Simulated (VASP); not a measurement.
# ZrTi (P4/mmm) in VASP: a series of runs, part 5 of 7

VASP 6.6.1.

**67. Equation of state, LDA, 19.72 Å³/atom**

Contents of INCAR:

```
  PREC = Accurate
  ENCUT = 600
  EDIFF = 1E-6
  ISMEAR = 0
  SIGMA = 0.2
  LREAL = False
  LASPH = True
  NELM = 100
  ALGO = Normal
  ISIF = 2
  LWAVE = False
  LCHARG = False
  ADDGRID = False
```

Contents of KPOINTS:

```
Automatic mesh
0
Gamma
  5 5 4
```

Contents of POSCAR:

```
ZrTi
1.0
    3.0804991639      0.0000000000      0.0000000000
    0.0000000000      3.0804991639      0.0000000000
    0.0000000000      0.0000000000      4.1553604341
Zr Ti
1 1
Direct
    0.5000000000      0.5000000000      0.5000000000
    0.0000000000      0.0000000000      0.0000000000
```

Started as:

```
> cat potpaw_LDA.64/Zr_sv/POTCAR potpaw_LDA.64/Ti/POTCAR > POTCAR
> mpirun -np 1 vasp_std > vasp.out
```

It took 14 s on 1 thread of AMD EPYC 7R13 (Zen 3), shared host; peak memory 0.13 GiB.

The run converged, but some of its settings lie outside the range that counts as converged, so its numbers aren't taken as properties of the crystal.

What came out:

| Quantity | Value |
| --- | --- |
| Free energy | -17.7054 eV |
| Pressure | -5.5 GPa |
| Band gap on the k mesh | none (metal or under the smearing width) |

Caveat: the k mesh is coarse (spacing up to 0.41 Å⁻¹), so the values aren't converged.

**68. Equation of state, LDA, 20.94 Å³/atom**

INCAR is that of step 67.

KPOINTS is that of step 67.

Contents of POSCAR:

```
ZrTi
1.0
    3.1427482416      0.0000000000      0.0000000000
    0.0000000000      3.1427482416      0.0000000000
    0.0000000000      0.0000000000      4.2393297329
Zr Ti
1 1
Direct
    0.5000000000      0.5000000000      0.5000000000
    0.0000000000      0.0000000000      0.0000000000
```

Started as:

```
> cat potpaw_LDA.64/Zr_sv/POTCAR potpaw_LDA.64/Ti/POTCAR > POTCAR
> mpirun -np 1 vasp_std > vasp.out
```

It took 13 s on 1 thread of AMD EPYC 7R13 (Zen 3), shared host; peak memory 0.13 GiB.

The run converged, but some of its settings lie outside the range that counts as converged, so its numbers aren't taken as properties of the crystal.

Results:

```
Free energy            : -17.5817 eV
Pressure               : -10.6 GPa
Band gap on the k mesh : none (metal or under the smearing width)
```

Caveat: the k mesh is coarse (spacing up to 0.40 Å⁻¹), so the values aren't converged.

**69. Equation of state, LDA, 19.72 Å³/atom**

INCAR: that of step 68 with these lines changed.

```diff
@@ -1,3 +1,3 @@
   PREC = Accurate
-  ENCUT = 600
+  ENCUT = 350
   EDIFF = 1E-6
```

Contents of KPOINTS:

```
Automatic mesh
0
Gamma
  7 7 6
```

Contents of POSCAR:

```
ZrTi
1.0
    3.0804991639      0.0000000000      0.0000000000
    0.0000000000      3.0804991639      0.0000000000
    0.0000000000      0.0000000000      4.1553604341
Zr Ti
1 1
Direct
    0.5000000000      0.5000000000      0.5000000000
    0.0000000000      0.0000000000      0.0000000000
```

Potentials or basis: VASP PAW LDA potentials, release 64 (Zr_sv, Ti).

Started as:

```
> cat potpaw_LDA.64/Zr_sv/POTCAR potpaw_LDA.64/Ti/POTCAR > POTCAR
> mpirun -np 1 vasp_std > vasp.out
```

It took 9.9 s on 1 thread of AMD EPYC 7R13 (Zen 3), shared host; peak memory 0.1 GiB.

The run converged, but some of its settings lie outside the range that counts as converged, so its numbers aren't taken as properties of the crystal.

What came out:

```
Free energy            : -17.6533 eV
Pressure               : -5.5 GPa
Band gap on the k mesh : none (metal or under the smearing width)
```

**70. Equation of state, LDA, 20.94 Å³/atom**

INCAR is that of step 69.

KPOINTS is that of step 69.

Contents of POSCAR:

```
ZrTi
1.0
    3.1427482416      0.0000000000      0.0000000000
    0.0000000000      3.1427482416      0.0000000000
    0.0000000000      0.0000000000      4.2393297329
Zr Ti
1 1
Direct
    0.5000000000      0.5000000000      0.5000000000
    0.0000000000      0.0000000000      0.0000000000
```

Started as:

```
> cat potpaw_LDA.64/Zr_sv/POTCAR potpaw_LDA.64/Ti/POTCAR > POTCAR
> mpirun -np 1 vasp_std > vasp.out
```

Run time: 9.7 s. Hardware: 1 thread of AMD EPYC 7R13 (Zen 3), shared host; peak memory 0.1 GiB.

These settings aren't checked as converged: the numbers below hold their error.

Results:

```
Free energy            : -17.5366 eV
Pressure               : -10.5 GPa
Band gap on the k mesh : none (metal or under the smearing width)
```

**71. Equation of state, LDA, 19.72 Å³/atom**

INCAR: that of step 70 with these lines changed.

```diff
@@ -1,3 +1,3 @@
   PREC = Accurate
-  ENCUT = 350
+  ENCUT = 500
   EDIFF = 1E-6
```

Contents of KPOINTS:

```
Automatic mesh
0
Gamma
  6 6 5
```

Contents of POSCAR:

```
ZrTi
1.0
    3.0804991639      0.0000000000      0.0000000000
    0.0000000000      3.0804991639      0.0000000000
    0.0000000000      0.0000000000      4.1553604341
Zr Ti
1 1
Direct
    0.5000000000      0.5000000000      0.5000000000
    0.0000000000      0.0000000000      0.0000000000
```

Started as:

```
> cat potpaw_LDA.64/Zr_sv/POTCAR potpaw_LDA.64/Ti/POTCAR > POTCAR
> mpirun -np 1 vasp_std > vasp.out
```

Wall time 13 s (1 thread of AMD EPYC 7R13 (Zen 3), shared host); peak memory 0.11 GiB.

These settings aren't checked as converged: the numbers below hold their error.

Results:

```
Free energy            : -17.6611 eV
Pressure               : -5.4 GPa
Band gap on the k mesh : none (metal or under the smearing width)
```

**72. Equation of state, LDA, 20.94 Å³/atom**

INCAR is that of step 71.

KPOINTS is that of step 71.

Contents of POSCAR:

```
ZrTi
1.0
    3.1427482416      0.0000000000      0.0000000000
    0.0000000000      3.1427482416      0.0000000000
    0.0000000000      0.0000000000      4.2393297329
Zr Ti
1 1
Direct
    0.5000000000      0.5000000000      0.5000000000
    0.0000000000      0.0000000000      0.0000000000
```

Potentials or basis: VASP PAW LDA potentials, release 64 (Zr_sv, Ti).

Started as:

```
> cat potpaw_LDA.64/Zr_sv/POTCAR potpaw_LDA.64/Ti/POTCAR > POTCAR
> mpirun -np 1 vasp_std > vasp.out
```

It took 10 s on 1 thread of AMD EPYC 7R13 (Zen 3), shared host; peak memory 0.11 GiB.

The run converged, but some of its settings lie outside the range that counts as converged, so its numbers aren't taken as properties of the crystal.

What came out:

| Item | Value |
| --- | --- |
| Free energy | -17.5397 eV |
| Pressure | -10.3 GPa |
| Band gap on the k mesh | none (metal or under the smearing width) |

**73. Equation of state, LDA, 19.72 Å³/atom**

INCAR: that of step 72 with these lines changed.

```diff
@@ -1,3 +1,3 @@
   PREC = Accurate
-  ENCUT = 500
+  ENCUT = 400
   EDIFF = 1E-6
```

Contents of KPOINTS:

```
Automatic mesh
0
Gamma
  7 7 6
```

Contents of POSCAR:

```
ZrTi
1.0
    3.0804991639      0.0000000000      0.0000000000
    0.0000000000      3.0804991639      0.0000000000
    0.0000000000      0.0000000000      4.1553604341
Zr Ti
1 1
Direct
    0.5000000000      0.5000000000      0.5000000000
    0.0000000000      0.0000000000      0.0000000000
```

Started as:

```
> cat potpaw_LDA.64/Zr_sv/POTCAR potpaw_LDA.64/Ti/POTCAR > POTCAR
> mpirun -np 1 vasp_std > vasp.out
```

It took 11 s on 1 thread of AMD EPYC 7R13 (Zen 3), shared host; peak memory 0.1 GiB.

These settings aren't checked as converged: the numbers below hold their error.

What came out:

```
Free energy            : -17.6579 eV
Pressure               : -5.2 GPa
Band gap on the k mesh : none (metal or under the smearing width)
```

**74. Equation of state, LDA, 20.94 Å³/atom**

INCAR is that of step 73.

KPOINTS is that of step 73.

Contents of POSCAR:

```
ZrTi
1.0
    3.1427482416      0.0000000000      0.0000000000
    0.0000000000      3.1427482416      0.0000000000
    0.0000000000      0.0000000000      4.2393297329
Zr Ti
1 1
Direct
    0.5000000000      0.5000000000      0.5000000000
    0.0000000000      0.0000000000      0.0000000000
```

Started as:

```
> cat potpaw_LDA.64/Zr_sv/POTCAR potpaw_LDA.64/Ti/POTCAR > POTCAR
> mpirun -np 1 vasp_std > vasp.out
```

Run time: 14 s. Hardware: 1 thread of AMD EPYC 7R13 (Zen 3), shared host; peak memory 0.11 GiB.

These settings aren't checked as converged: the numbers below hold their error.

What came out:

| Property | Result |
| --- | --- |
| Free energy | -17.5405 eV |
| Pressure | -10.3 GPa |
| Band gap on the k mesh | none (metal or under the smearing width) |

**75. Equation of state, LDA, 19.72 Å³/atom**

INCAR: that of step 74 with these lines changed.

```diff
@@ -1,3 +1,3 @@
   PREC = Accurate
-  ENCUT = 400
+  ENCUT = 600
   EDIFF = 1E-6
```

Contents of KPOINTS:

```
Automatic mesh
0
Gamma
  6 6 5
```

Contents of POSCAR:

```
ZrTi
1.0
    3.0804991639      0.0000000000      0.0000000000
    0.0000000000      3.0804991639      0.0000000000
    0.0000000000      0.0000000000      4.1553604341
Zr Ti
1 1
Direct
    0.5000000000      0.5000000000      0.5000000000
    0.0000000000      0.0000000000      0.0000000000
```

Potentials or basis: VASP PAW LDA potentials, release 64 (Zr_sv, Ti).

Started as:

```
> cat potpaw_LDA.64/Zr_sv/POTCAR potpaw_LDA.64/Ti/POTCAR > POTCAR
> mpirun -np 1 vasp_std > vasp.out
```

It took 19 s on 1 thread of AMD EPYC 7R13 (Zen 3), shared host; peak memory 0.13 GiB.

The run converged, but some of its settings lie outside the range that counts as converged, so its numbers aren't taken as properties of the crystal.

Results:

* Free energy: -17.6610 eV
* Pressure: -5.4 GPa
* Band gap on the k mesh: none (metal or under the smearing width)

**76. Equation of state, LDA, 20.94 Å³/atom**

INCAR is that of step 75.

KPOINTS is that of step 75.

Contents of POSCAR:

```
ZrTi
1.0
    3.1427482416      0.0000000000      0.0000000000
    0.0000000000      3.1427482416      0.0000000000
    0.0000000000      0.0000000000      4.2393297329
Zr Ti
1 1
Direct
    0.5000000000      0.5000000000      0.5000000000
    0.0000000000      0.0000000000      0.0000000000
```

Started as:

```
> cat potpaw_LDA.64/Zr_sv/POTCAR potpaw_LDA.64/Ti/POTCAR > POTCAR
> mpirun -np 1 vasp_std > vasp.out
```

Run time: 21 s. Hardware: 1 thread of AMD EPYC 7R13 (Zen 3), shared host; peak memory 0.13 GiB.

The run converged, but some of its settings lie outside the range that counts as converged, so its numbers aren't taken as properties of the crystal.

What came out:

```
Free energy            : -17.5395 eV
Pressure               : -10.3 GPa
Band gap on the k mesh : none (metal or under the smearing width)
```

**77. Equation of state, LDA, 19.72 Å³/atom**

INCAR: that of step 76 with these lines changed.

```diff
@@ -1,3 +1,3 @@
   PREC = Accurate
-  ENCUT = 600
+  ENCUT = 200
   EDIFF = 1E-6
```

Contents of KPOINTS:

```
Automatic mesh
0
Gamma
  11 11 8
```

Contents of POSCAR:

```
ZrTi
1.0
    3.0804991639      0.0000000000      0.0000000000
    0.0000000000      3.0804991639      0.0000000000
    0.0000000000      0.0000000000      4.1553604341
Zr Ti
1 1
Direct
    0.5000000000      0.5000000000      0.5000000000
    0.0000000000      0.0000000000      0.0000000000
```

Started as:

```
> cat potpaw_LDA.64/Zr_sv/POTCAR potpaw_LDA.64/Ti/POTCAR > POTCAR
> mpirun -np 1 vasp_std > vasp.out
```

It took 10 s on 1 thread of AMD EPYC 7R13 (Zen 3), shared host; peak memory 0.09 GiB.

The run converged, but a check on its numbers failed (symmetry, net force, bounds or a known fault of this set-up), so they aren't taken as properties of the crystal.

Caveat: the cutoff lies under the usual one of these potentials, so the numbers hold a large basis-set error.

**78. Equation of state, LDA, 20.94 Å³/atom**

INCAR is that of step 77.

KPOINTS is that of step 77.

Contents of POSCAR:

```
ZrTi
1.0
    3.1427482416      0.0000000000      0.0000000000
    0.0000000000      3.1427482416      0.0000000000
    0.0000000000      0.0000000000      4.2393297329
Zr Ti
1 1
Direct
    0.5000000000      0.5000000000      0.5000000000
    0.0000000000      0.0000000000      0.0000000000
```

Potentials or basis: VASP PAW LDA potentials, release 64 (Zr_sv, Ti).

Started as:

```
> cat potpaw_LDA.64/Zr_sv/POTCAR potpaw_LDA.64/Ti/POTCAR > POTCAR
> mpirun -np 1 vasp_std > vasp.out
```

Run time: 9.9 s. Hardware: 1 thread of AMD EPYC 7R13 (Zen 3), shared host; peak memory 0.09 GiB.

The run converged, but a check on its numbers failed (symmetry, net force, bounds or a known fault of this set-up), so they aren't taken as properties of the crystal.

Caveat: the cutoff lies under the usual one of these potentials, so the numbers hold a large basis-set error.

**79. Equation of state, LDA, 19.72 Å³/atom**

INCAR: that of step 78 with these lines changed.

```diff
@@ -1,3 +1,3 @@
   PREC = Accurate
-  ENCUT = 200
+  ENCUT = 500
   EDIFF = 1E-6
```

Contents of KPOINTS:

```
Automatic mesh
0
Gamma
  7 7 6
```

Contents of POSCAR:

```
ZrTi
1.0
    3.0804991639      0.0000000000      0.0000000000
    0.0000000000      3.0804991639      0.0000000000
    0.0000000000      0.0000000000      4.1553604341
Zr Ti
1 1
Direct
    0.5000000000      0.5000000000      0.5000000000
    0.0000000000      0.0000000000      0.0000000000
```

Started as:

```
> cat potpaw_LDA.64/Zr_sv/POTCAR potpaw_LDA.64/Ti/POTCAR > POTCAR
> mpirun -np 1 vasp_std > vasp.out
```

Wall time 15 s (1 thread of AMD EPYC 7R13 (Zen 3), shared host); peak memory 0.11 GiB.

The run converged, but some of its settings lie outside the range that counts as converged, so its numbers aren't taken as properties of the crystal.

What came out:

```yaml
Free_energy: -17.6589 eV
Pressure: -5.1 GPa
Band_gap_on_the_k_mesh: none (metal or under the smearing width)
```

**80. Equation of state, LDA, 20.94 Å³/atom**

INCAR is that of step 79.

KPOINTS is that of step 79.

Contents of POSCAR:

```
ZrTi
1.0
    3.1427482416      0.0000000000      0.0000000000
    0.0000000000      3.1427482416      0.0000000000
    0.0000000000      0.0000000000      4.2393297329
Zr Ti
1 1
Direct
    0.5000000000      0.5000000000      0.5000000000
    0.0000000000      0.0000000000      0.0000000000
```

Started as:

```
> cat potpaw_LDA.64/Zr_sv/POTCAR potpaw_LDA.64/Ti/POTCAR > POTCAR
> mpirun -np 1 vasp_std > vasp.out
```

It took 16 s on 1 thread of AMD EPYC 7R13 (Zen 3), shared host; peak memory 0.12 GiB.

These settings aren't checked as converged: the numbers below hold their error.

What came out:

```yaml
Free_energy: -17.5414 eV
Pressure: -10.2 GPa
Band_gap_on_the_k_mesh: none (metal or under the smearing width)
```

**81. Equation of state, LDA, 19.72 Å³/atom**

INCAR: that of step 80 with these lines changed.

```diff
@@ -1,3 +1,3 @@
   PREC = Accurate
-  ENCUT = 500
+  ENCUT = 250
   EDIFF = 1E-6
```

Contents of KPOINTS:

```
Automatic mesh
0
Gamma
  11 11 8
```

Contents of POSCAR:

```
ZrTi
1.0
    3.0804991639      0.0000000000      0.0000000000
    0.0000000000      3.0804991639      0.0000000000
    0.0000000000      0.0000000000      4.1553604341
Zr Ti
1 1
Direct
    0.5000000000      0.5000000000      0.5000000000
    0.0000000000      0.0000000000      0.0000000000
```

Potentials or basis: VASP PAW LDA potentials, release 64 (Zr_sv, Ti).

Started as:

```
> cat potpaw_LDA.64/Zr_sv/POTCAR potpaw_LDA.64/Ti/POTCAR > POTCAR
> mpirun -np 1 vasp_std > vasp.out
```

It took 12 s on 1 thread of AMD EPYC 7R13 (Zen 3), shared host; peak memory 0.1 GiB.

These settings aren't checked as converged: the numbers below hold their error.

Results:

```yaml
Free_energy: -17.6515 eV
Band_gap_on_the_k_mesh: none (metal or under the smearing width)
```

Caveat: the cutoff is under 1.25 times the usual one of these potentials, so pressure, stress and relaxed cells hold a basis-set (Pulay) error.

**82. Equation of state, LDA, 20.94 Å³/atom**

INCAR is that of step 81.

KPOINTS is that of step 81.

Contents of POSCAR:

```
ZrTi
1.0
    3.1427482416      0.0000000000      0.0000000000
    0.0000000000      3.1427482416      0.0000000000
    0.0000000000      0.0000000000      4.2393297329
Zr Ti
1 1
Direct
    0.5000000000      0.5000000000      0.5000000000
    0.0000000000      0.0000000000      0.0000000000
```

Started as:

```
> cat potpaw_LDA.64/Zr_sv/POTCAR potpaw_LDA.64/Ti/POTCAR > POTCAR
> mpirun -np 1 vasp_std > vasp.out
```

Run time: 13 s. Hardware: 1 thread of AMD EPYC 7R13 (Zen 3), shared host; peak memory 0.1 GiB.

The run converged, but some of its settings lie outside the range that counts as converged, so its numbers aren't taken as properties of the crystal.

Results:

* Free energy: -17.5346 eV
* Band gap on the k mesh: none (metal or under the smearing width)

Caveat: the cutoff is under 1.25 times the usual one of these potentials, so pressure, stress and relaxed cells hold a basis-set (Pulay) error.

**83. Equation of state, LDA, 19.72 Å³/atom**

INCAR: that of step 82 with these lines changed.

```diff
@@ -1,3 +1,3 @@
   PREC = Accurate
-  ENCUT = 250
+  ENCUT = 900
   EDIFF = 1E-6
```

Contents of KPOINTS:

```
Automatic mesh
0
Gamma
  6 6 5
```

Contents of POSCAR:

```
ZrTi
1.0
    3.0804991639      0.0000000000      0.0000000000
    0.0000000000      3.0804991639      0.0000000000
    0.0000000000      0.0000000000      4.1553604341
Zr Ti
1 1
Direct
    0.5000000000      0.5000000000      0.5000000000
    0.0000000000      0.0000000000      0.0000000000
```

Started as:

```
> cat potpaw_LDA.64/Zr_sv/POTCAR potpaw_LDA.64/Ti/POTCAR > POTCAR
> mpirun -np 1 vasp_std > vasp.out
```

Run time: 26 s. Hardware: 1 thread of AMD EPYC 7R13 (Zen 3), shared host; peak memory 0.16 GiB.

These settings aren't checked as converged: the numbers below hold their error.

What came out:

| Property | Result |
| --- | --- |
| Free energy | -17.6609 eV |
| Pressure | -5.4 GPa |
| Band gap on the k mesh | none (metal or under the smearing width) |

**84. Equation of state, LDA, 20.94 Å³/atom**

INCAR is that of step 83.

KPOINTS is that of step 83.

Contents of POSCAR:

```
ZrTi
1.0
    3.1427482416      0.0000000000      0.0000000000
    0.0000000000      3.1427482416      0.0000000000
    0.0000000000      0.0000000000      4.2393297329
Zr Ti
1 1
Direct
    0.5000000000      0.5000000000      0.5000000000
    0.0000000000      0.0000000000      0.0000000000
```

Potentials or basis: VASP PAW LDA potentials, release 64 (Zr_sv, Ti).

Started as:

```
> cat potpaw_LDA.64/Zr_sv/POTCAR potpaw_LDA.64/Ti/POTCAR > POTCAR
> mpirun -np 1 vasp_std > vasp.out
```

Wall time 29 s (1 thread of AMD EPYC 7R13 (Zen 3), shared host); peak memory 0.17 GiB.

The run converged, but some of its settings lie outside the range that counts as converged, so its numbers aren't taken as properties of the crystal.

What came out:

```
Free energy            : -17.5394 eV
Pressure               : -10.3 GPa
Band gap on the k mesh : none (metal or under the smearing width)
```

**85. Equation of state, LDA, 19.72 Å³/atom**

INCAR: that of step 84 with these lines changed.

```diff
@@ -1,3 +1,3 @@
   PREC = Accurate
-  ENCUT = 900
+  ENCUT = 350
   EDIFF = 1E-6
```

Contents of KPOINTS:

```
Automatic mesh
0
Gamma
  11 11 8
```

Contents of POSCAR:

```
ZrTi
1.0
    3.0804991639      0.0000000000      0.0000000000
    0.0000000000      3.0804991639      0.0000000000
    0.0000000000      0.0000000000      4.1553604341
Zr Ti
1 1
Direct
    0.5000000000      0.5000000000      0.5000000000
    0.0000000000      0.0000000000      0.0000000000
```

Started as:

```
> cat potpaw_LDA.64/Zr_sv/POTCAR potpaw_LDA.64/Ti/POTCAR > POTCAR
> mpirun -np 1 vasp_std > vasp.out
```

It took 20 s on 1 thread of AMD EPYC 7R13 (Zen 3), shared host; peak memory 0.12 GiB.

The run converged, but some of its settings lie outside the range that counts as converged, so its numbers aren't taken as properties of the crystal.

Results:

* Free energy: -17.6575 eV
* Pressure: -5.7 GPa
* Band gap on the k mesh: none (metal or under the smearing width)

[end of part 5 of 7]
